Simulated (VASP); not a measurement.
# Cs2AgSbCl6 (Fm-3m) in VASP: single point with r2SCAN

Aim: the single point of Cs2AgSbCl6 with r2SCAN.

Everything below comes from runs of VASP 6.6.1. Logs are shortened: lines on timing, memory, paths and dates and some standing lists are left out, and cuts for length are marked.

### 1 The cell of the first run

Symmetry: Fm-3m, No. 225, cubic system. Conventional cell: a = 10.756 Å, b = 10.756 Å, c = 10.756 Å, α = 90.00°, β = 90.00°, γ = 90.00°. Cs (site symmetry -43m) has 12 Cl at 3.80 Å and 4 Sb at 4.66 Å and 4 Ag at 4.66 Å within 5.0 Å. Within 3.5 Å of Sb (site symmetry m-3m) lie 6 Cl at 2.65 Å. Ag (site symmetry m-3m) has 6 Cl at 2.73 Å within 3.6 Å. Within 3.5 Å of Cl (site symmetry 4mm) lie 1 Sb at 2.65 Å and 1 Ag at 2.73 Å.

### 2 Single point, r2SCAN

Input file POSCAR:

```
Cs2AgSbCl6
1.0
    0.0000000000      5.3781520000      5.3781520000
    5.3781520000      0.0000000000      5.3781520000
    5.3781520000      5.3781520000      0.0000000000
Cs Sb Ag Cl
2 1 1 6
Direct
    0.2500000000      0.2500000000      0.2500000000
    0.7500000000      0.7500000000      0.7500000000
    0.0000000000      0.0000000000      0.0000000000
    0.5000000000      0.5000000000      0.5000000000
    0.7537300000      0.2462700000      0.2462700000
    0.2462700000      0.7537300000      0.2462700000
    0.2462700000      0.7537300000      0.7537300000
    0.7537300000      0.2462700000      0.7537300000
    0.2462700000      0.2462700000      0.7537300000
    0.7537300000      0.7537300000      0.2462700000
```

Input file INCAR.step1:

```
SYSTEM = Cs2AgSbCl6
  PREC = Accurate
  ENCUT = 520
  ISMEAR = -1
  SIGMA = 0.1
  LREAL = .FALSE.
  LASPH = .TRUE.
  NELM = 60
  NBANDS = 49
  GGA = PE
  ALGO = Normal
  EDIFF = 1E-4
  LWAVE = .TRUE.
  LCHARG = .FALSE.
```

Input file INCAR.step2:

```
SYSTEM = Cs2AgSbCl6
  PREC = Accurate
  ENCUT = 520
  EDIFF = 1E-7
  ISMEAR = -1
  SIGMA = 0.1
  LREAL = .FALSE.
  LASPH = .TRUE.
  NELM = 60
  ALGO = Normal
  ISIF = 2
  LWAVE = .FALSE.
  LCHARG = .FALSE.
  METAGGA = R2SCAN
  LMIXTAU = .TRUE.
  NBANDS = 49
  ISTART = 1
```

Input file KPOINTS:

```
Automatic mesh
0
G
  4 4 4
  0 0 0
```

Potentials or basis: VASP PAW PBE potentials, release 64 (Cs_sv, Sb, Ag, Cl).

Command:

```sh
$ cat potpaw_PBE.64/Cs_sv/POTCAR potpaw_PBE.64/Sb/POTCAR potpaw_PBE.64/Ag/POTCAR potpaw_PBE.64/Cl/POTCAR > POTCAR
$ cp INCAR.step1 INCAR
$ mpirun -np 1 vasp_std > vasp.out
$ cp INCAR.step2 INCAR
$ mpirun -np 1 vasp_std > vasp.out
```

OUTCAR:

```text
SYSTEM = Cs2AgSbCl6
   PREC = Accurate
   ENCUT = 520
   EDIFF = 1E-7
   ISMEAR = -1
   LREAL = .FALSE.
   LASPH = .TRUE.
   NELM = 60
   ISIF = 2
   METAGGA = R2SCAN
   ISTART = 1

 ion  position               nearest neighbor table
   1  0.250  0.250  0.250-
   2  0.750  0.750  0.750-
   3  0.000  0.000  0.000-   5 2.65   6 2.65   7 2.65   8 2.65   9 2.65  10 2.65
   4  0.500  0.500  0.500-   5 2.73   6 2.73   7 2.73   8 2.73   9 2.73  10 2.73
   5  0.754  0.246  0.246-   3 2.65   4 2.73
   6  0.246  0.754  0.246-   3 2.65   4 2.73
   7  0.246  0.754  0.754-   3 2.65   4 2.73
   8  0.754  0.246  0.754-   3 2.65   4 2.73
   9  0.246  0.246  0.754-   3 2.65   4 2.73
  10  0.754  0.754  0.246-   3 2.65   4 2.73

  LATTYP: Found a face centered cubic cell.
 ALAT       =    10.7563040000

  Lattice vectors:

 A1 = (   0.0000000000,   5.3781520000,   5.3781520000)
 A2 = (   5.3781520000,   0.0000000000,   5.3781520000)
 A3 = (   5.3781520000,   5.3781520000,   0.0000000000)

Analysis of symmetry for initial positions (statically):
=====================================================================
 Subroutine PRICEL returns:
 Original cell was already a primitive cell.

 Routine SETGRP: Setting up the symmetry group for a
 face centered cubic supercell.

 Subroutine GETGRP returns: Found 48 space group operations
 (whereof 48 operations were pure point group operations)
 out of a pool of 48 trial point group operations.

The static configuration has the point symmetry O_h .

Analysis of symmetry for dynamics (positions and initial velocities):
=====================================================================
 Subroutine PRICEL returns:
 Original cell was already a primitive cell.

 Routine SETGRP: Setting up the symmetry group for a
 face centered cubic supercell.

 Subroutine GETGRP returns: Found 48 space group operations
 (whereof 48 operations were pure point group operations)
 out of a pool of 48 trial point group operations.

The dynamic configuration has the point symmetry O_h .

 Subroutine INISYM returns: Found 48 space group operations
 (whereof 48 operations are pure point group operations),
 and found     1 'primitive' translations

----------------------------------------------------------------------------------------

                                     Primitive cell

  volume of cell :     311.1209

  direct lattice vectors                    reciprocal lattice vectors
     0.000000000  5.378152000  5.378152000    -0.092968737  0.092968737  0.092968737
     5.378152000  0.000000000  5.378152000     0.092968737 -0.092968737  0.092968737
     5.378152000  5.378152000  0.000000000     0.092968737  0.092968737 -0.092968737

  length of vectors
     7.605855499  7.605855499  7.605855499     0.161026576  0.161026576  0.161026576

  position of ions in fractional coordinates (direct lattice)
     0.250000000  0.250000000  0.250000000
     0.750000000  0.750000000  0.750000000
     0.000000000  0.000000000  0.000000000
     0.500000000  0.500000000  0.500000000
     0.753730000  0.246270000  0.246270000
     0.246270000  0.753730000  0.246270000
     0.246270000  0.753730000  0.753730000
     0.753730000  0.246270000  0.753730000
     0.246270000  0.246270000  0.753730000
     0.753730000  0.753730000  0.246270000

  ion indices of the primitive-cell ions
   primitive index   ion index
                 1           1
                 2           2
                 3           3
                 4           4
                 5           5
                 6           6
                 7           7
                 8           8
                 9           9
                10          10

----------------------------------------------------------------------------------------

 KPOINTS: Automatic mesh

Automatic generation of k-mesh.
 Grid dimensions read from file:
 generate k-points for:    4    4    4

 Generating k-lattice:

  Cartesian coordinates                     Fractional coordinates (reciprocal lattice)
    -0.023242184  0.023242184  0.023242184     0.250000000  0.000000000  0.000000000
     0.023242184 -0.023242184  0.023242184     0.000000000  0.250000000  0.000000000
     0.023242184  0.023242184 -0.023242184     0.000000000  0.000000000  0.250000000

  Length of vectors
     0.040256644  0.040256644  0.040256644

  Shift w.r.t. Gamma in fractional coordinates (k-lattice)
     0.000000000  0.000000000  0.000000000

 Subroutine IBZKPT returns following result:
 ===========================================

 Found      8 irreducible k-points:

 Following reciprocal coordinates:
            Coordinates               Weight
  0.000000  0.000000  0.000000      1.000000
  0.250000  0.000000  0.000000      8.000000
  0.500000  0.000000  0.000000      4.000000
  0.250000  0.250000  0.000000      6.000000
  0.500000  0.250000  0.000000     24.000000
 -0.250000  0.250000  0.000000     12.000000
  0.500000  0.500000  0.000000      3.000000
 -0.250000  0.500000  0.250000      6.000000
   k-points           NKPTS =      8   k-points in BZ     NKDIM =      8   number of bands    NBANDS=     49
   number of dos      NEDOS =    301   number of ions     NIONS =     10
   total plane-waves  NPLWV = 216000
   dimension x,y,z NGX =    60 NGY =   60 NGZ =   60
   dimension x,y,z NGXF=   120 NGYF=  120 NGZF=  120
   ions per type =               2   1   1   6
   NGX,Y,Z   is equivalent  to a cutoff of  13.11, 13.11, 13.11 a.u.
   NGXF,Y,Z  is equivalent  to a cutoff of  26.23, 26.23, 26.23 a.u.
 SYSTEM =  Cs2AgSbCl6
   PREC   = accura    normal or accurate (medium, high low for compatibility)
   ISTART =      1    job   : 0-new  1-cont  2-samecut
   ICHARG =      0    charge: 1-file 2-atom 10-const
   ISPIN  =      1    spin polarized calculation?
   LNONCOLLINEAR =      F non collinear calculations
   LSORBIT =      F    spin-orbit coupling
   LASPH  =      T    aspherical Exc in radial PAW
   ENCUT  =  520.0 eV  38.22 Ry    6.18 a.u.  14.14 14.14 14.14*2*pi/ulx,y,z
   NELM   =     60;   NELMIN=  2; NELMDL=  0     # of ELM steps
   EDIFF  = 0.1E-06   stopping-criterion for ELM
   LREAL  =      F    real-space projection
   EDIFFG = 0.1E-05   stopping-criterion for IOM
   NSW    =      0    number of steps for IOM
   IBRION =     -1    ionic relax: 0-MD 1-quasi-New 2-CG
   NFREE  =      0    steps in history (QN), initial steepest desc. (CG)
   ISIF   =      2    stress and relaxation
   ISYM   =      2    0-nonsym 1-usesym 2-fastsym
   POTIM  = 0.5000    time-step for ionic-motion
   TEBEG  =    0.0;   TEEND  =   0.0 temperature during run
   PSTRESS=    0.0 pullay stress
   NELECT =      76.0000    total number of electrons
   NUPDOWN=      -1.0000    fix difference up-down
   EMIN   =  10.00;   EMAX   =-10.00  energy-range for DOS
   EFERMI =   0.00;   METHOD = LEGACY
   ISMEAR =    -1;   SIGMA  =   0.10  broadening in eV -4-tet -1-fermi 0-gaus
   EFERMI_NEDOS =   21; number of points for ismear=-14 and -15
   IALGO  =     38    algorithm
   IMIX   =      4    mixing-type and parameters
     AMIX     =   0.40;   BMIX     =  1.00
     AMIX_MAG =   1.60;   BMIX_MAG =  1.00
  volume/ion in A,a.u.               =      31.11       209.95
  Fermi-wavevector in a.u.,A,eV,Ry     =   1.023379  1.933905 14.249430  1.047304
  Thomas-Fermi vector in A             =   2.157109
   LORBIT       =      0    0 simple, 1 ext, 2 COOP (PROOUT), +10 PAW based schemes
   METAGGA = R2SCAN    functional components
   LHFCALC =     F    Hartree Fock is set to
   AEXX    =    0.0000 exact exchange contribution
   IVDW    =     0    specifies the selected vdW correction
   LEPSILON=     F    determine dielectric tensor
   LRPA    =     F    only Hartree local field effects (RPA)
 non-spin polarized calculation
  energy-cutoff  :      520.00
  volume of cell :      311.12
 maximum number of plane-waves:      8400
 NGX is ok and might be reduce to    60
   NGX = 29   NGY = 29   NGZ = 29

 number of electron      76.0000006 magnetization

 Free energy of the ion-electron system (eV)
  ---------------------------------------------------
  ext. energy  EPLUGINS =         0.00000000
  ---------------------------------------------------
  free energy    TOTEN  =      -148.45634112 eV

  energy without entropy =     -148.45627484  energy(sigma->0) =     -148.45630798

 E-fermi :   2.5808     XC(G=0):  -8.6843

 val. band max:        1.7390553195   @ k =   0.5000   0.5000   0.0000
 cond. band min:       3.4054375543   @ k =   0.5000   0.0000   0.0000
 fundamental gap:      1.6663822348
 Fermi energy:         2.5807937580

 k-point     1 :       0.0000    0.0000    0.0000
  band No.  band energies     occupation
      1     -19.7416      2.00000
      2     -19.7286      2.00000
      3     -14.3350      2.00000
      4     -13.7551      2.00000
      5     -13.7551      2.00000
      6     -13.7551      2.00000
[... 41 lines left out ...]
     48       7.7187      0.00000
     49       7.9854      0.00000

 k-point     2 :       0.2500    0.0000    0.0000
  band No.  band energies     occupation
      1     -19.7393      2.00000
      2     -19.7301      2.00000
      3     -14.2947      2.00000
      4     -13.8193      2.00000
      5     -13.7403      2.00000
      6     -13.7403      2.00000
[... 41 lines left out ...]
     48       7.9423      0.00000
     49       8.1915      0.00000

 k-point     3 :       0.5000    0.0000    0.0000
  band No.  band energies     occupation
      1     -19.7343      2.00000
      2     -19.7343      2.00000
      3     -14.2404      2.00000
      4     -13.8972      2.00000
      5     -13.7217      2.00000
      6     -13.7217      2.00000
[... 41 lines left out ...]
     48       8.1032      0.00000
     49       8.6027      0.00000

 k-point     4 :       0.2500    0.2500    0.0000
  band No.  band energies     occupation
      1     -19.7389      2.00000
      2     -19.7302      2.00000
      3     -14.2857      2.00000
      4     -13.7810      2.00000
      5     -13.7597      2.00000
      6     -13.7597      2.00000
[... 41 lines left out ...]
     48       8.0912      0.00000
     49       8.0912      0.00000

 k-point     5 :       0.5000    0.2500    0.0000
  band No.  band energies     occupation
      1     -19.7357      2.00000
      2     -19.7326      2.00000
      3     -14.2377      2.00000
      4     -13.8511      2.00000
      5     -13.7456      2.00000
      6     -13.7409      2.00000
[... 41 lines left out ...]
     48       8.3733      0.00000
     49       8.5027      0.00000

 k-point     6 :      -0.2500    0.2500    0.0000
  band No.  band energies     occupation
      1     -19.7364      2.00000
      2     -19.7321      2.00000
      3     -14.2497      2.00000
      4     -13.8545      2.00000
      5     -13.7604      2.00000
      6     -13.7218      2.00000
[... 41 lines left out ...]
     48       8.3151      0.00000
     49       8.3688      0.00000

 k-point     7 :       0.5000    0.5000    0.0000
  band No.  band energies     occupation
      1     -19.7361      2.00000
      2     -19.7319      2.00000
      3     -14.2349      2.00000
      4     -13.7643      2.00000
      5     -13.7643      2.00000
      6     -13.7579      2.00000
[... 41 lines left out ...]
     48       8.6222      0.00000
     49       9.1087      0.00000

 k-point     8 :      -0.2500    0.5000    0.2500
  band No.  band energies     occupation
      1     -19.7340      2.00000
      2     -19.7340      2.00000
      3     -14.2246      2.00000
      4     -13.8341      2.00000
      5     -13.7611      2.00000
      6     -13.7611      2.00000
[... 41 lines left out ...]
     48       8.6565      0.00000
     49       8.7046      0.00000

------------------------ aborting loop because EDIFF is reached ----------------------------------------

  FORCE on cell =-STRESS in cart. coord.  units (eV):
  Direction    XX          YY          ZZ          XY          YZ          ZX
  --------------------------------------------------------------------------------------
  -------------------------------------------------------------------------------------
  Total       -0.6487159     -0.6487159     -0.6487159      0.0000000     -0.0000000      0.0000000
  in kB       -3.3406877     -3.3406877     -3.3406877      0.0000000     -0.0000000      0.0000000
  external PRESSURE =      -3.3406877 kB  Pullay stress =       0.0000000 kB

 VOLUME and BASIS-vectors are now :
 -----------------------------------------------------------------------------
  energy-cutoff  :      520.00
  volume of cell :      311.12
      direct lattice vectors                 reciprocal lattice vectors
     0.000000000  5.378152000  5.378152000    -0.092968737  0.092968737  0.092968737
     5.378152000  0.000000000  5.378152000     0.092968737 -0.092968737  0.092968737
     5.378152000  5.378152000  0.000000000     0.092968737  0.092968737 -0.092968737

 POSITION                                       TOTAL-FORCE (eV/Angst)
 -----------------------------------------------------------------------------------
      2.68908      2.68908      2.68908        -0.000000     -0.000000     -0.000000
      8.06723      8.06723      8.06723         0.000000      0.000000      0.000000
      0.00000      0.00000      0.00000        -0.000000      0.000000     -0.000000
      5.37815      5.37815      5.37815        -0.000000      0.000000      0.000000
      2.64895      5.37815      5.37815         0.087867      0.000000      0.000000
      5.37815      2.64895      5.37815        -0.000000      0.087867      0.000000
      8.10735      5.37815      5.37815        -0.087867      0.000000      0.000000
      5.37815      8.10735      5.37815        -0.000000     -0.087867      0.000000
      5.37815      5.37815      2.64895        -0.000000      0.000000      0.087867
      5.37815      5.37815      8.10735        -0.000000      0.000000     -0.087867
 -----------------------------------------------------------------------------------
    total drift:                                0.000000      0.000000      0.000000

  FREE ENERGIE OF THE ION-ELECTRON SYSTEM (eV)
  ---------------------------------------------------
  free  energy   TOTEN  =      -148.4563411223 eV

  energy  without entropy=     -148.4562748355  energy(sigma->0) =     -148.45630798
```

It took 16 min on 1 thread of AMD EPYC 7R43 (Zen 3), shared host; peak memory 0.55 GiB.

Results:

```
Free energy            : -148.4563 eV
Pressure               : -0.3 GPa
Largest force          : 0.088 eV/Å
Band gap on the k mesh : 1.67 eV (least direct gap 2.76 eV)
```

Forces in eV/Å, atoms in the order of the input:
```
Cs   0.000  0.000  0.000
Cs   0.000  0.000  0.000
Sb   0.000  0.000  0.000
Ag   0.000  0.000  0.000
Cl   0.088  0.000  0.000
Cl   0.000  0.088  0.000
Cl  -0.088  0.000  0.000
Cl   0.000 -0.088  0.000
Cl   0.000  0.000  0.088
Cl   0.000  0.000 -0.088
```

Caveat: the PAW data sets were made with another functional, which shifts forces and pressure a little; spin-orbit coupling is left out, which moves the levels of the heavy elements. r2SCAN opens gaps a little over a GGA but as a rule still falls short of measured ones.
